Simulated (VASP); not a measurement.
# TaW (Cmmm) in VASP: single point with r2SCAN

Aim: the single point of TaW with r2SCAN.

Everything below comes from runs of VASP 6.6.1. Logs are shortened: lines on timing, memory, paths and dates and some standing lists are left out, and cuts for length are marked.

## Step 1: The cell of the first run

Symmetry: Cmmm, No. 65, orthorhombic system. Conventional cell: a = 3.227 Å, b = 4.607 Å, c = 4.516 Å, α = 90.00°, β = 90.00°, γ = 90.00°. Within 3.7 Å of Ta (site symmetry mmm) lie 8 W at 2.78 to 3.23 Å and 6 Ta at 2.81 to 3.23 Å. Within 3.7 Å of W (site symmetry mmm) lie 8 Ta at 2.78 to 3.23 Å and 6 W at 2.81 to 3.23 Å.

## Step 2: Single point, r2SCAN

POSCAR

```
TaW
1.0
    3.2270693670      0.0000000000      0.0000000000
    0.0000000000      4.6071434378      0.0000000000
    0.0000000000      0.0000000000      4.5158820556
Ta W
2 2
Direct
    0.0000000000      0.0000000000      0.0000000000
    0.5000000000      0.5000000000      0.0000000000
    0.5000000000      0.0000000000      0.5000000000
    0.0000000000      0.5000000000      0.5000000000
```

INCAR.step1

```
PREC     = Accurate       # precision mode
ENCUT    = 520            # plane-wave cutoff, eV
ISMEAR   = 0              # smearing method
SIGMA    = 0.1            # smearing width, eV
LREAL    = F              # projectors in reciprocal space
LASPH    = T              # aspherical terms in the spheres
NELM     = 80             # most SCF steps
NBANDS   = 33             # bands
GGA      = PE             # functional
ALGO     = Normal         # electronic algorithm
EDIFF    = 1E-4           # SCF threshold, eV
LWAVE    = T              # write WAVECAR
LCHARG   = F              # write CHGCAR
```

INCAR.step2

```
PREC     = Accurate       # precision mode
ENCUT    = 520            # plane-wave cutoff, eV
EDIFF    = 1E-6           # SCF threshold, eV
ISMEAR   = 0              # smearing method
SIGMA    = 0.1            # smearing width, eV
LREAL    = F              # projectors in reciprocal space
LASPH    = T              # aspherical terms in the spheres
NELM     = 80             # most SCF steps
ALGO     = Normal         # electronic algorithm
ISIF     = 2              # what is computed and relaxed
LWAVE    = F              # write WAVECAR
LCHARG   = F              # write CHGCAR
METAGGA  = R2SCAN         # meta-GGA
LMIXTAU  = T            
NBANDS   = 33             # bands
ISTART   = 1
```

KPOINTS

```
Automatic mesh
0
Gamma
  14 10 10
```

Potentials or basis: VASP PAW PBE potentials, release 64 (Ta_pv, W_sv).

The run is started by

```
$ cat potpaw_PBE.64/Ta_pv/POTCAR potpaw_PBE.64/W_sv/POTCAR > POTCAR
$ cp INCAR.step1 INCAR
$ mpirun -np 1 vasp_std > vasp.out
$ cp INCAR.step2 INCAR
$ mpirun -np 1 vasp_std > vasp.out
```

OUTCAR:

```text
PREC = Accurate
   ENCUT = 520
   EDIFF = 1E-6
   ISMEAR = 0
   LREAL = F
   LASPH = T
   NELM = 80
   ISIF = 2
   METAGGA = R2SCAN
   ISTART = 1

 ion  position               nearest neighbor table
   1  0.000  0.000  0.000-   3 2.78   3 2.78   3 2.78   3 2.78   2 2.81   2 2.81   2 2.81   2 2.81
                             4 3.23   4 3.23   4 3.23   4 3.23
   2  0.500  0.500  0.000-   4 2.78   4 2.78   4 2.78   4 2.78   1 2.81   1 2.81   1 2.81   1 2.81
                             3 3.23   3 3.23   3 3.23   3 3.23
   3  0.500  0.000  0.500-   1 2.78   1 2.78   1 2.78   1 2.78   4 2.81   4 2.81   4 2.81   4 2.81
                             2 3.23   2 3.23   2 3.23   2 3.23
   4  0.000  0.500  0.500-   2 2.78   2 2.78   2 2.78   2 2.78   3 2.81   3 2.81   3 2.81   3 2.81
                             1 3.23   1 3.23   1 3.23   1 3.23

  LATTYP: Found a simple orthorhombic cell.
 ALAT       =     3.2270693670
 B/A-ratio  =     1.3993755764
 C/A-ratio  =     1.4276555332

  Lattice vectors:

 A1 = (  -3.2270693670,   0.0000000000,   0.0000000000)
 A2 = (   0.0000000000,   0.0000000000,   4.5158820556)
 A3 = (   0.0000000000,   4.6071434378,   0.0000000000)

Analysis of symmetry for initial positions (statically):
=====================================================================
 Subroutine PRICEL returns following result:

  LATTYP: Found a base centered orthorhombic cell.
 ALAT       =     3.2270693670
 B/A-ratio  =     1.4276555332
 C/A-ratio  =     1.3993755764

  Lattice vectors:

 A1 = (   1.6135346835,  -2.3035717189,   0.0000000000)
 A2 = (   1.6135346835,   2.3035717189,   0.0000000000)
 A3 = (   0.0000000000,   0.0000000000,   4.5158820556)

   2 primitive cells build up your supercell.

 Routine SETGRP: Setting up the symmetry group for a
 simple orthorhombic supercell.

 Subroutine GETGRP returns: Found  8 space group operations
 (whereof  8 operations were pure point group operations)
 out of a pool of  8 trial point group operations.

The static configuration has the point symmetry D_2h.

Analysis of symmetry for dynamics (positions and initial velocities):
=====================================================================
 Subroutine PRICEL returns following result:

  LATTYP: Found a base centered orthorhombic cell.
 ALAT       =     3.2270693670
 B/A-ratio  =     1.4276555332
 C/A-ratio  =     1.3993755764

  Lattice vectors:

 A1 = (   1.6135346835,  -2.3035717189,   0.0000000000)
 A2 = (   1.6135346835,   2.3035717189,   0.0000000000)
 A3 = (   0.0000000000,   0.0000000000,   4.5158820556)

   2 primitive cells build up your supercell.

 Routine SETGRP: Setting up the symmetry group for a
 simple orthorhombic supercell.

 Subroutine GETGRP returns: Found  8 space group operations
 (whereof  8 operations were pure point group operations)
 out of a pool of  8 trial point group operations.

The dynamic configuration has the point symmetry D_2h.

 Subroutine INISYM returns: Found  8 space group operations
 (whereof  8 operations are pure point group operations),
 and found     2 'primitive' translations

----------------------------------------------------------------------------------------

                                     Primitive cell

  volume of cell :      33.5701

  direct lattice vectors                    reciprocal lattice vectors
     1.613534683 -2.303571719  0.000000000     0.309878681 -0.217054236  0.000000000
     1.613534683  2.303571719  0.000000000     0.309878681  0.217054236  0.000000000
     0.000000000  0.000000000  4.515882056     0.000000000  0.000000000  0.221440682

  length of vectors
     2.812460993  2.812460993  4.515882056     0.378334956  0.378334956  0.221440682

  position of ions in fractional coordinates (direct lattice)
     0.000000000  0.000000000  0.000000000
     0.500000000  0.500000000  0.500000000

  ion indices of the primitive-cell ions
   primitive index   ion index
                 1           1
                 2           3

----------------------------------------------------------------------------------------

 KPOINTS: Automatic mesh

Automatic generation of k-mesh.
 Grid dimensions read from file:
 generate k-points for:   14   10   10

 Generating k-lattice:

  Cartesian coordinates                     Fractional coordinates (reciprocal lattice)
     0.022134192  0.000000000  0.000000000     0.071428571  0.000000000  0.000000000
     0.000000000  0.021705424  0.000000000     0.000000000  0.100000000  0.000000000
     0.000000000  0.000000000  0.022144068     0.000000000  0.000000000  0.100000000

  Length of vectors
     0.022134192  0.021705424  0.022144068

  Shift w.r.t. Gamma in fractional coordinates (k-lattice)
     0.000000000  0.000000000  0.000000000

 Subroutine IBZKPT returns following result:
 ===========================================

 Found    288 irreducible k-points:

 Following reciprocal coordinates:
            Coordinates               Weight
  0.000000  0.000000  0.000000      1.000000
  0.071429  0.000000  0.000000      2.000000
  0.142857  0.000000  0.000000      2.000000
  0.214286  0.000000  0.000000      2.000000
  0.285714  0.000000  0.000000      2.000000
  0.357143  0.000000  0.000000      2.000000
[... 16 lines left out ...]
  0.428571  0.200000  0.000000      4.000000
  0.500000  0.200000  0.000000      2.000000
 [... further k-points ...]
   k-points           NKPTS =    288   k-points in BZ     NKDIM =    288   number of bands    NBANDS=     33
   number of dos      NEDOS =    301   number of ions     NIONS =      4
   total plane-waves  NPLWV =  31104
   dimension x,y,z NGX =    24 NGY =   36 NGZ =   36
   dimension x,y,z NGXF=    48 NGYF=   72 NGZF=   72
   ions per type =               2   2
   NGX,Y,Z   is equivalent  to a cutoff of  12.36, 12.99, 13.25 a.u.
   NGXF,Y,Z  is equivalent  to a cutoff of  24.73, 25.98, 26.51 a.u.
 SYSTEM =  unknown system
   PREC   = accura    normal or accurate (medium, high low for compatibility)
   ISTART =      1    job   : 0-new  1-cont  2-samecut
   ICHARG =      0    charge: 1-file 2-atom 10-const
   ISPIN  =      1    spin polarized calculation?
   LNONCOLLINEAR =      F non collinear calculations
   LSORBIT =      F    spin-orbit coupling
   LASPH  =      T    aspherical Exc in radial PAW
   ENCUT  =  520.0 eV  38.22 Ry    6.18 a.u.   6.00  8.57  8.40*2*pi/ulx,y,z
   NELM   =     80;   NELMIN=  2; NELMDL=  0     # of ELM steps
   EDIFF  = 0.1E-05   stopping-criterion for ELM
   LREAL  =      F    real-space projection
   EDIFFG = 0.1E-04   stopping-criterion for IOM
   NSW    =      0    number of steps for IOM
   IBRION =     -1    ionic relax: 0-MD 1-quasi-New 2-CG
   NFREE  =      0    steps in history (QN), initial steepest desc. (CG)
   ISIF   =      2    stress and relaxation
   ISYM   =      2    0-nonsym 1-usesym 2-fastsym
   POTIM  = 0.5000    time-step for ionic-motion
   TEBEG  =    0.0;   TEEND  =   0.0 temperature during run
   PSTRESS=    0.0 pullay stress
   NELECT =      50.0000    total number of electrons
   NUPDOWN=      -1.0000    fix difference up-down
   EMIN   =  10.00;   EMAX   =-10.00  energy-range for DOS
   EFERMI =   0.00;   METHOD = LEGACY
   ISMEAR =     0;   SIGMA  =   0.10  broadening in eV -4-tet -1-fermi 0-gaus
   EFERMI_NEDOS =   21; number of points for ismear=-14 and -15
   IALGO  =     38    algorithm
   IMIX   =      4    mixing-type and parameters
     AMIX     =   0.40;   BMIX     =  1.00
     AMIX_MAG =   1.60;   BMIX_MAG =  1.00
  volume/ion in A,a.u.               =      16.79       113.27
  Fermi-wavevector in a.u.,A,eV,Ry     =   1.483898  2.804160 29.959380  2.201952
  Thomas-Fermi vector in A             =   2.597502
   LORBIT       =      0    0 simple, 1 ext, 2 COOP (PROOUT), +10 PAW based schemes
   METAGGA = R2SCAN    functional components
   LHFCALC =     F    Hartree Fock is set to
   AEXX    =    0.0000 exact exchange contribution
   IVDW    =     0    specifies the selected vdW correction
   LEPSILON=     F    determine dielectric tensor
   LRPA    =     F    only Hartree local field effects (RPA)
 non-spin polarized calculation
 Gauss-broadening in eV      SIGMA  =   0.10
  energy-cutoff  :      520.00
  volume of cell :       67.14
 maximum number of plane-waves:      1836
   NGX = 13   NGY = 17   NGZ = 17

 number of electron      49.9999995 magnetization

 Free energy of the ion-electron system (eV)
  ---------------------------------------------------
  ext. energy  EPLUGINS =         0.00000000
  ---------------------------------------------------
  free energy    TOTEN  =      -200.11030382 eV

  energy without entropy =     -200.09449439  energy(sigma->0) =     -200.10239910

 E-fermi :   7.8537     XC(G=0): -14.3834

 val. band max:        7.8474239538   @ k =   0.1429   0.2000   0.1000
 cond. band min:       7.8557990834   @ k =   0.0000   0.3000   0.3000
 fundamental gap:      0.0083751295
 Fermi energy:         7.8536636239

 k-point     1 :       0.0000    0.0000    0.0000
  band No.  band energies     occupation
      1     -67.4129      2.00000
      2     -67.3177      2.00000
      3     -31.4261      2.00000
      4     -31.1104      2.00000
      5     -31.0476      2.00000
      6     -30.8968      2.00000
[... 25 lines left out ...]
     32      13.0026      0.00000
     33      13.7106      0.00000

 k-point     2 :       0.0714    0.0000    0.0000
  band No.  band energies     occupation
      1     -67.4113      2.00000
      2     -67.3185      2.00000
      3     -31.4140      2.00000
      4     -31.1038      2.00000
      5     -31.0524      2.00000
      6     -30.8954      2.00000
[... 25 lines left out ...]
     32      12.9435      0.00000
     33      13.3641      0.00000
[... 754 lines left out ...]
     32      12.6010      0.00000
     33      12.6864      0.00000

 k-point    24 :       0.5000    0.2000    0.0000
  band No.  band energies     occupation
      1     -67.3578      2.00000
      2     -67.3578      2.00000
      3     -31.2275      2.00000
      4     -31.2275      2.00000
      5     -30.9209      2.00000
      6     -30.9209      2.00000
[... 25 lines left out ...]
     32      12.4097      0.00000
     33      12.6278      0.00000

 [... further k-points ...]

------------------------ aborting loop because EDIFF is reached ----------------------------------------

  FORCE on cell =-STRESS in cart. coord.  units (eV):
  Direction    XX          YY          ZZ          XY          YZ          ZX
  --------------------------------------------------------------------------------------
  -------------------------------------------------------------------------------------
  Total        0.4881394      0.3829577      0.4250939      0.0000000      0.0000000     -0.0000000
  in kB       11.6485489      9.1385798     10.1440838      0.0000000      0.0000000     -0.0000000
  external PRESSURE =      10.3104041 kB  Pullay stress =       0.0000000 kB

 VOLUME and BASIS-vectors are now :
 -----------------------------------------------------------------------------
  energy-cutoff  :      520.00
  volume of cell :       67.14
      direct lattice vectors                 reciprocal lattice vectors
     3.227069367  0.000000000  0.000000000     0.309878681  0.000000000  0.000000000
     0.000000000  4.607143438  0.000000000     0.000000000  0.217054236  0.000000000
     0.000000000  0.000000000  4.515882056     0.000000000  0.000000000  0.221440682

 POSITION                                       TOTAL-FORCE (eV/Angst)
 -----------------------------------------------------------------------------------
      0.00000      0.00000      0.00000         0.000000     -0.000000     -0.000000
      1.61353      2.30357      0.00000         0.000000      0.000000     -0.000000
      1.61353      0.00000      2.25794        -0.000000     -0.000000      0.000000
      0.00000      2.30357      2.25794         0.000000     -0.000000     -0.000000
 -----------------------------------------------------------------------------------
    total drift:                                0.000000     -0.000000     -0.000000

  FREE ENERGIE OF THE ION-ELECTRON SYSTEM (eV)
  ---------------------------------------------------
  free  energy   TOTEN  =      -200.1103038162 eV

  energy  without entropy=     -200.0944943856  energy(sigma->0) =     -200.10239910
```

It took 50 min on 1 thread of Oxide Virtual Turin-like, shared host; peak memory 0.56 GiB.

What came out:

* Free energy: -200.1103 eV
* Pressure: 1.0 GPa
* Band gap on the k mesh: zero (bands 25 and 26 overlap by 3.24 eV)

Caveat: the PAW data sets were made with another functional, which shifts forces and pressure a little; spin-orbit coupling is left out, which moves the levels of the heavy elements.
